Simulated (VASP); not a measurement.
# Ba3Sr (P1) in VASP: further runs

Ba3Sr is run at these levels: r2SCAN; tasks: single point.

Program: VASP 6.6.1. These are calculated values, not measurements. Logs are shortened: lines on timing, memory, paths and dates and some standing lists are left out, and cuts for length are marked.

### 1 The cell of the first run

The typed cell holds 4 atoms: a = 7.011 Å, b = 7.208 Å, c = 7.039 Å, α = 59.18°, β = 60.18°, γ = 62.02°.

### 2 Single point, r2SCAN

POSCAR

```
Ba3Sr
1.0
   -0.0443558262      4.9988806522      4.9162188829
    5.2076016199     -0.1101458093      4.9820088660
    5.0478986821      4.9049577143      0.0495671117
Ba Sr
3 1
Direct
    0.2524100000      0.2483700000      0.2521500000
    0.7455300000      0.7566200000      0.7502000000
    0.4946900000      0.5053300000      0.5002000000
    0.9981600000      0.9968900000      0.0022300000
```

INCAR.step1

```
ALGO = Normal ; EDIFF = 1E-4
ENCUT = 520 ; GGA = PE
ISMEAR = 1 ; LASPH = True
LCHARG = False ; LREAL = False
LWAVE = True ; NBANDS = 28
NELM = 100 ; PREC = Accurate
SIGMA = 0.15
```

INCAR.step2

```
ALGO = Normal ; EDIFF = 1E-6
ENCUT = 520 ; ISIF = 2
ISMEAR = 1 ; ISTART = 1
LASPH = True ; LCHARG = False
LMIXTAU = True ; LREAL = False
LWAVE = False ; METAGGA = R2SCAN
NBANDS = 28 ; NELM = 100
PREC = Accurate ; SIGMA = 0.15
```

KPOINTS

```
k-points
0
Gamma
  3 3 3
```

Potentials or basis: VASP PAW PBE potentials, release 64 (Ba_sv, Sr_sv).

On the command line:

```
$ cat potpaw_PBE.64/Ba_sv/POTCAR potpaw_PBE.64/Sr_sv/POTCAR > POTCAR
$ cp INCAR.step1 INCAR
$ mpirun -np 1 vasp_std > vasp.out
$ cp INCAR.step2 INCAR
$ mpirun -np 1 vasp_std > vasp.out
```

OUTCAR:

```text
EDIFF = 1E-6
   ENCUT = 520
   ISIF = 2
   ISMEAR = 1
   ISTART = 1
   LASPH = True
   LREAL = False
   METAGGA = R2SCAN
   NELM = 100
   PREC = Accurate

 ion  position               nearest neighbor table
   1  0.252  0.248  0.252-   4 4.27   3 4.28   3 4.31   4 4.35   4 4.36   3 4.41   3 4.42   4 4.44

   2  0.746  0.757  0.750-   4 4.26   3 4.27   4 4.29   3 4.34   4 4.36   3 4.37   3 4.44   4 4.51

   3  0.495  0.505  0.500-   2 4.27   1 4.28   1 4.31   2 4.34   2 4.37   1 4.41   1 4.42   2 4.44
                             4 4.90
   4  0.998  0.997  0.002-   2 4.26   1 4.27   2 4.29   1 4.35   1 4.36   2 4.36   1 4.44   2 4.51
                             3 4.90

  LATTYP: Found a triclinic cell.
 ALAT       =     7.2077499313
 B/A-ratio  =     1.3664943344
 C/A-ratio  =     0.9765367303
 COS(alpha) =     0.0142927385
 COS(beta)  =     0.5123742069
 COS(gamma) =     0.6996398147

  Lattice vectors:

 A1 = (  -5.2076016199,   0.1101458093,  -4.9820088660)
 A2 = (  -0.1153471116,   0.0162228714,  -9.8486606372)
 A3 = (  -5.0478986821,  -4.9049577143,  -0.0495671117)

Analysis of symmetry for initial positions (statically):
=====================================================================
 Subroutine PRICEL returns:
 Original cell was already a primitive cell.

 Routine SETGRP: Setting up the symmetry group for a
 triclinic supercell.

 Subroutine GETGRP returns: Found  1 space group operations
 (whereof  1 operations were pure point group operations)
 out of a pool of  2 trial point group operations.

The static configuration has the point symmetry C_1 .

Analysis of symmetry for dynamics (positions and initial velocities):
=====================================================================
 Subroutine PRICEL returns:
 Original cell was already a primitive cell.

 Routine SETGRP: Setting up the symmetry group for a
 triclinic supercell.

 Subroutine GETGRP returns: Found  1 space group operations
 (whereof  1 operations were pure point group operations)
 out of a pool of  2 trial point group operations.

The dynamic configuration has the point symmetry C_1 .

 Subroutine INISYM returns: Found  1 space group operations
 (whereof  1 operations are pure point group operations),
 and found     1 'primitive' translations

----------------------------------------------------------------------------------------

                                     Primitive cell

  volume of cell :     253.8178

  direct lattice vectors                    reciprocal lattice vectors
    -0.044355826  4.998880652  4.916218883    -0.096297440  0.098064644  0.102826015
     5.207601620 -0.110145809  4.982008866     0.094028345 -0.097781856  0.100274325
     5.047898682  4.904957714  0.049567112     0.100252901  0.101737123 -0.102543224

  length of vectors
     7.011418068  7.207749931  7.038632551     0.171648072  0.168693691  0.175830029

  position of ions in fractional coordinates (direct lattice)
     0.252410000  0.248370000  0.252150000
     0.745530000  0.756620000  0.750200000
     0.494690000  0.505330000  0.500200000
     0.998160000  0.996890000  0.002230000

  ion indices of the primitive-cell ions
   primitive index   ion index
                 1           1
                 2           2
                 3           3
                 4           4

----------------------------------------------------------------------------------------

 KPOINTS: k-points

Automatic generation of k-mesh.
 Grid dimensions read from file:
 generate k-points for:    3    3    3

 Generating k-lattice:

  Cartesian coordinates                     Fractional coordinates (reciprocal lattice)
    -0.032099147  0.032688215  0.034275338     0.333333333  0.000000000 -0.000000000
     0.031342782 -0.032593952  0.033424775     0.000000000  0.333333333  0.000000000
     0.033417634  0.033912374 -0.034181075     0.000000000  0.000000000  0.333333333

  Length of vectors
     0.057216024  0.056231230  0.058610010

  Shift w.r.t. Gamma in fractional coordinates (k-lattice)
     0.000000000  0.000000000  0.000000000

 Subroutine IBZKPT returns following result:
 ===========================================

 Found     14 irreducible k-points:

 Following reciprocal coordinates:
            Coordinates               Weight
  0.000000  0.000000  0.000000      1.000000
  0.333333  0.000000 -0.000000      2.000000
  0.000000  0.333333 -0.000000      2.000000
  0.333333  0.333333 -0.000000      2.000000
 -0.333333  0.333333  0.000000      2.000000
 -0.000000 -0.000000  0.333333      2.000000
  0.333333 -0.000000  0.333333      2.000000
 -0.333333  0.000000  0.333333      2.000000
  0.000000  0.333333  0.333333      2.000000
  0.333333  0.333333  0.333333      2.000000
 -0.333333  0.333333  0.333333      2.000000
  0.000000 -0.333333  0.333333      2.000000
  0.333333 -0.333333  0.333333      2.000000
 -0.333333 -0.333333  0.333333      2.000000
   k-points           NKPTS =     14   k-points in BZ     NKDIM =     14   number of bands    NBANDS=     28
   number of dos      NEDOS =    301   number of ions     NIONS =      4
   total plane-waves  NPLWV = 157464
   dimension x,y,z NGX =    54 NGY =   54 NGZ =   54
   dimension x,y,z NGXF=   108 NGYF=  108 NGZF=  108
   ions per type =               3   1
   NGX,Y,Z   is equivalent  to a cutoff of  12.80, 12.46, 12.75 a.u.
   NGXF,Y,Z  is equivalent  to a cutoff of  25.61, 24.91, 25.51 a.u.
 SYSTEM =  unknown system
   PREC   = accura    normal or accurate (medium, high low for compatibility)
   ISTART =      1    job   : 0-new  1-cont  2-samecut
   ICHARG =      0    charge: 1-file 2-atom 10-const
   ISPIN  =      1    spin polarized calculation?
   LNONCOLLINEAR =      F non collinear calculations
   LSORBIT =      F    spin-orbit coupling
   LASPH  =      T    aspherical Exc in radial PAW
   ENCUT  =  520.0 eV  38.22 Ry    6.18 a.u.  13.04 13.40 13.09*2*pi/ulx,y,z
   NELM   =    100;   NELMIN=  2; NELMDL=  0     # of ELM steps
   EDIFF  = 0.1E-05   stopping-criterion for ELM
   LREAL  =      F    real-space projection
   EDIFFG = 0.1E-04   stopping-criterion for IOM
   NSW    =      0    number of steps for IOM
   IBRION =     -1    ionic relax: 0-MD 1-quasi-New 2-CG
   NFREE  =      0    steps in history (QN), initial steepest desc. (CG)
   ISIF   =      2    stress and relaxation
   ISYM   =      2    0-nonsym 1-usesym 2-fastsym
   POTIM  = 0.5000    time-step for ionic-motion
   TEBEG  =    0.0;   TEEND  =   0.0 temperature during run
   PSTRESS=    0.0 pullay stress
   NELECT =      40.0000    total number of electrons
   NUPDOWN=      -1.0000    fix difference up-down
   EMIN   =  10.00;   EMAX   =-10.00  energy-range for DOS
   EFERMI =   0.00;   METHOD = LEGACY
   ISMEAR =     1;   SIGMA  =   0.15  broadening in eV -4-tet -1-fermi 0-gaus
   EFERMI_NEDOS =   21; number of points for ismear=-14 and -15
   IALGO  =     38    algorithm
   IMIX   =      4    mixing-type and parameters
     AMIX     =   0.40;   BMIX     =  1.00
     AMIX_MAG =   1.60;   BMIX_MAG =  1.00
  volume/ion in A,a.u.               =      63.45       428.21
  Fermi-wavevector in a.u.,A,eV,Ry     =   0.884275  1.671038 10.638977  0.781943
  Thomas-Fermi vector in A             =   2.005154
   LORBIT       =      0    0 simple, 1 ext, 2 COOP (PROOUT), +10 PAW based schemes
   METAGGA = R2SCAN    functional components
   LHFCALC =     F    Hartree Fock is set to
   AEXX    =    0.0000 exact exchange contribution
   IVDW    =     0    specifies the selected vdW correction
   LEPSILON=     F    determine dielectric tensor
   LRPA    =     F    only Hartree local field effects (RPA)
 non-spin polarized calculation
 Methfessel and Paxton  Order N= 1 SIGMA  =   0.15
  energy-cutoff  :      520.00
  volume of cell :      253.82
 maximum number of plane-waves:      6851
 NGX is ok and might be reduce to    54
   NGX = 27   NGY = 27   NGZ = 27

 number of electron      40.0000000 magnetization

 Free energy of the ion-electron system (eV)
  ---------------------------------------------------
  ext. energy  EPLUGINS =         0.00000000
  ---------------------------------------------------
  free energy    TOTEN  =       -94.42825516 eV

  energy without entropy =      -94.44398178  energy(sigma->0) =      -94.43349737

 E-fermi :   1.6576     XC(G=0):  -7.6864

 val. band max:        1.4831555351   @ k =   0.3333   0.3333   0.3333
 cond. band min:       1.7207124216   @ k =   0.0000   0.0000   0.0000
 fundamental gap:      0.2375568865
 Fermi energy:         1.6575954075

 k-point     1 :       0.0000    0.0000    0.0000
  band No.  band energies     occupation
      1     -36.5743      2.00000
      2     -28.4066      2.00000
      3     -28.3606      2.00000
      4     -28.3494      2.00000
      5     -17.9369      2.00000
      6     -17.9217      2.00000
[... 20 lines left out ...]
     27       3.7296     -0.00000
     28       4.0687     -0.00000

 k-point     2 :       0.3333    0.0000   -0.0000
  band No.  band energies     occupation
      1     -36.5743      2.00000
      2     -28.3980      2.00000
      3     -28.3633      2.00000
      4     -28.3554      2.00000
      5     -17.9371      2.00000
      6     -17.9217      2.00000
[... 20 lines left out ...]
     27       3.2296     -0.00000
     28       3.2587     -0.00000

 k-point     3 :       0.0000    0.3333   -0.0000
  band No.  band energies     occupation
      1     -36.5743      2.00000
      2     -28.3984      2.00000
      3     -28.3638      2.00000
      4     -28.3545      2.00000
      5     -17.9371      2.00000
      6     -17.9218      2.00000
[... 20 lines left out ...]
     27       3.1939     -0.00000
     28       3.2347     -0.00000

 k-point     4 :       0.3333    0.3333   -0.0000
  band No.  band energies     occupation
      1     -36.5743      2.00000
      2     -28.3934      2.00000
      3     -28.3642      2.00000
      4     -28.3591      2.00000
      5     -17.9373      2.00000
      6     -17.9216      2.00000
[... 20 lines left out ...]
     27       3.5728     -0.00000
     28       3.6447     -0.00000

 k-point     5 :      -0.3333    0.3333    0.0000
  band No.  band energies     occupation
      1     -36.5743      2.00000
      2     -28.3901      2.00000
      3     -28.3650      2.00000
      4     -28.3617      2.00000
      5     -17.9373      2.00000
      6     -17.9218      2.00000
[... 20 lines left out ...]
     27       2.9550     -0.00000
     28       3.2338     -0.00000

 k-point     6 :      -0.0000   -0.0000    0.3333
  band No.  band energies     occupation
      1     -36.5743      2.00000
      2     -28.3955      2.00000
      3     -28.3631      2.00000
      4     -28.3581      2.00000
      5     -17.9369      2.00000
      6     -17.9219      2.00000
[... 153 lines left out ...]
      5     -17.9370      2.00000
      6     -17.9220      2.00000
[... 20 lines left out ...]
     27       3.0304     -0.00000
     28       3.0445     -0.00000

 k-point    12 :       0.0000   -0.3333    0.3333
  band No.  band energies     occupation
      1     -36.5743      2.00000
      2     -28.3877      2.00000
      3     -28.3664      2.00000
      4     -28.3626      2.00000
      5     -17.9370      2.00000
      6     -17.9220      2.00000
[... 20 lines left out ...]
     27       2.9711     -0.00000
     28       3.0822     -0.00000

 k-point    13 :       0.3333   -0.3333    0.3333
  band No.  band energies     occupation
      1     -36.5743      2.00000
      2     -28.3886      2.00000
      3     -28.3658      2.00000
      4     -28.3624      2.00000
      5     -17.9371      2.00000
      6     -17.9220      2.00000
[... 20 lines left out ...]
     27       2.9869     -0.00000
     28       3.1246     -0.00000

 k-point    14 :      -0.3333   -0.3333    0.3333
  band No.  band energies     occupation
      1     -36.5743      2.00000
      2     -28.3863      2.00000
      3     -28.3660      2.00000
      4     -28.3644      2.00000
      5     -17.9371      2.00000
      6     -17.9219      2.00000
[... 20 lines left out ...]
     27       3.0099     -0.00000
     28       3.2156     -0.00000

------------------------ aborting loop because EDIFF is reached ----------------------------------------

  FORCE on cell =-STRESS in cart. coord.  units (eV):
  Direction    XX          YY          ZZ          XY          YZ          ZX
  --------------------------------------------------------------------------------------
  -------------------------------------------------------------------------------------
  Total       -0.6543066     -0.2961051     -0.0186054      0.7892882      0.0135379     -0.4382821
  in kB       -4.1301884     -1.8691083     -0.1174431      4.9822347      0.0854554     -2.7665741
  external PRESSURE =      -2.0389132 kB  Pullay stress =       0.0000000 kB

 VOLUME and BASIS-vectors are now :
 -----------------------------------------------------------------------------
  energy-cutoff  :      520.00
  volume of cell :      253.82
      direct lattice vectors                 reciprocal lattice vectors
    -0.044355826  4.998880652  4.916218883    -0.096297440  0.098064644  0.102826015
     5.207601620 -0.110145809  4.982008866     0.094028345 -0.097781856  0.100274325
     5.047898682  4.904957714  0.049567112     0.100252901  0.101737123 -0.102543224

 POSITION                                       TOTAL-FORCE (eV/Angst)
 -----------------------------------------------------------------------------------
      2.55504      2.47120      2.49078         0.014863     -0.056118     -0.025957
      7.69404      7.32318      7.47186        -0.032414      0.015018     -0.024281
      5.13457      4.87070      4.97436        -0.010720      0.039877      0.007119
      5.15839      4.89082      9.87380         0.028271      0.001223      0.043119
 -----------------------------------------------------------------------------------
    total drift:                                0.000041     -0.000846     -0.000208

  FREE ENERGIE OF THE ION-ELECTRON SYSTEM (eV)
  ---------------------------------------------------
  free  energy   TOTEN  =       -94.4282551561 eV

  energy  without entropy=      -94.4439817848  energy(sigma->0) =      -94.43349737
```

It took 4.6 min on 1 thread of Intel Xeon 6975P-C (Granite Rapids), shared host; peak memory 0.46 GiB.

Results:

| Property | Result |
| --- | --- |
| Free energy | -94.4283 eV |
| Pressure | -0.2 GPa |
| Largest force | 0.064 eV/Å |

Forces on the atoms (eV/Å):
```
Ba   0.015 -0.056 -0.026
Ba  -0.032  0.015 -0.024
Ba  -0.011  0.040  0.007
Sr   0.028  0.001  0.043
```

Caveat: the k points lie up to 0.37 Å⁻¹ apart; the PAW data sets were made with another functional, which shifts forces and pressure a little; spin-orbit coupling is left out, which moves the levels of the heavy elements.

### 3 Single point, r2SCAN

This run uses another cell than the first one, of 63.77 Å³/atom.

POSCAR

```
Ba3Sr
1.0
   -0.0444300000      5.0072400000      4.9244400000
    5.2163100000     -0.1103300000      4.9903400000
    5.0563400000      4.9131600000      0.0496500000
Ba Sr
3 1
Direct
    0.2524100000      0.2483700000      0.2521500000
    0.7455300000      0.7566200000      0.7502000000
    0.4946900000      0.5053300000      0.5002000000
    0.9981600000      0.9968900000      0.0022300000
```

INCAR.step1

```
  PREC = Accurate
  ENCUT = 520
  ISMEAR = 1
  SIGMA = 0.15
  LREAL = F
  LASPH = T
  NELM = 100
  NBANDS = 28
  GGA = PE
  ALGO = Normal
  EDIFF = 1E-4
  LWAVE = T
  LCHARG = F
```

INCAR.step2

```
  PREC = Accurate
  ENCUT = 520
  EDIFF = 1E-6
  ISMEAR = 1
  SIGMA = 0.15
  LREAL = F
  LASPH = T
  NELM = 100
  ALGO = Normal
  ISIF = 2
  LWAVE = F
  LCHARG = F
  METAGGA = R2SCAN
  LMIXTAU = T
  NBANDS = 28
  ISTART = 1
```

KPOINTS

```
regular mesh
0
Gamma
  3 3 3
```

Potentials or basis: VASP PAW PBE potentials, release 64 (Ba_sv, Sr_sv).

On the command line:

```
$ cat potpaw_PBE.64/Ba_sv/POTCAR potpaw_PBE.64/Sr_sv/POTCAR > POTCAR
$ cp INCAR.step1 INCAR
$ mpirun -np 1 vasp_std > vasp.out
$ cp INCAR.step2 INCAR
$ mpirun -np 1 vasp_std > vasp.out
```

Run time: 4.2 min. Hardware: 1 thread of Intel Xeon 6975P-C (Granite Rapids), shared host; peak memory 0.46 GiB.

Results (log left out):

| Item | Value |
| --- | --- |
| Free energy | -94.4265 eV |
| Pressure | -0.3 GPa |
| Largest force | 0.063 eV/Å |

Forces on the atoms (eV/Å):
```
Ba   0.015 -0.055 -0.026
Ba  -0.032  0.014 -0.024
Ba  -0.011  0.040  0.007
Sr   0.028  0.001  0.043
```

Stress tensor (GPa, compression positive):
```
-0.46  0.49 -0.27
 0.49 -0.24  0.01
-0.27  0.01 -0.06
```

Levels at points of the mesh, in eV from the Fermi level:
```csv
k point,band 17,band 18,band 19,band 20,band 21,band 22,band 23,band 24
"(0.00, 0.00, 0.00)",-3.18,-0.58,-0.51,0.06,0.20,0.24,0.51,0.67
```

Caveat: the k points lie up to 0.37 Å⁻¹ apart; the PAW data sets were made with another functional, which shifts forces and pressure a little; spin-orbit coupling is left out, which moves the levels of the heavy elements.

### 4 Single point, r2SCAN

This run uses another cell than the first one, of 63.77 Å³/atom.

POSCAR, as its differences from that of step 3:

```diff
@@ -11,2 +11,2 @@
     0.4946900000      0.5053300000      0.5002000000
-    0.9981600000      0.9968900000      0.0022300000
+    0.9985706174      0.9972904277      0.0018205119
```

INCAR.step1

```
SYSTEM = Ba3Sr
PREC = Accurate
ENCUT = 520
ISMEAR = 1
SIGMA = 0.15
LREAL = .False.
LASPH = .True.
NELM = 80
NBANDS = 28
GGA = PE
ALGO = Normal
EDIFF = 1E-4
LWAVE = .True.
LCHARG = .False.
```

INCAR.step2

```
SYSTEM = Ba3Sr
PREC = Accurate
ENCUT = 520
EDIFF = 1E-7
ISMEAR = 1
SIGMA = 0.15
LREAL = .False.
LASPH = .True.
NELM = 80
ALGO = Normal
ISIF = 2
LWAVE = .False.
LCHARG = .True.
METAGGA = R2SCAN
LMIXTAU = .True.
LELF = .True.
LVHAR = .True.
NBANDS = 28
ISTART = 1
```

KPOINTS

```
Automatic mesh
0
Gamma
  3 3 3
  0 0 0
```

On the command line:

```
$ cat potpaw_PBE.64/Ba_sv/POTCAR potpaw_PBE.64/Sr_sv/POTCAR > POTCAR
$ cp INCAR.step1 INCAR
$ mpirun -np 1 vasp_std > vasp.out
$ cp INCAR.step2 INCAR
$ mpirun -np 1 vasp_std > vasp.out
```

Run time: 5 min. Hardware: 1 thread of Intel Xeon 6975P-C (Granite Rapids), shared host; peak memory 0.47 GiB.

Results (log left out):

```yaml
Free_energy: -94.4266 eV
Pressure: -0.3 GPa
Largest_force: 0.062 eV/Å
```

Forces in eV/Å, atoms in the order of the input:
```
Ba   0.014 -0.055 -0.024
Ba  -0.032  0.014 -0.021
Ba  -0.010  0.040  0.008
Sr   0.028  0.001  0.037
```

Stress tensor (GPa, compression positive):
```
-0.46  0.49 -0.27
 0.49 -0.24  0.01
-0.27  0.01 -0.07
```

Levels at points of the mesh, in eV from the Fermi level:
```tsv
k point	band 18	band 19	band 20	band 21	band 22	band 23
(0.00, 0.00, 0.00)	-0.58	-0.51	0.06	0.20	0.24	0.51
```

Caveat: the k points lie up to 0.37 Å⁻¹ apart; the PAW data sets were made with another functional, which shifts forces and pressure a little; spin-orbit coupling is left out, which moves the levels of the heavy elements.

(Part 1 of 2 ends here.)
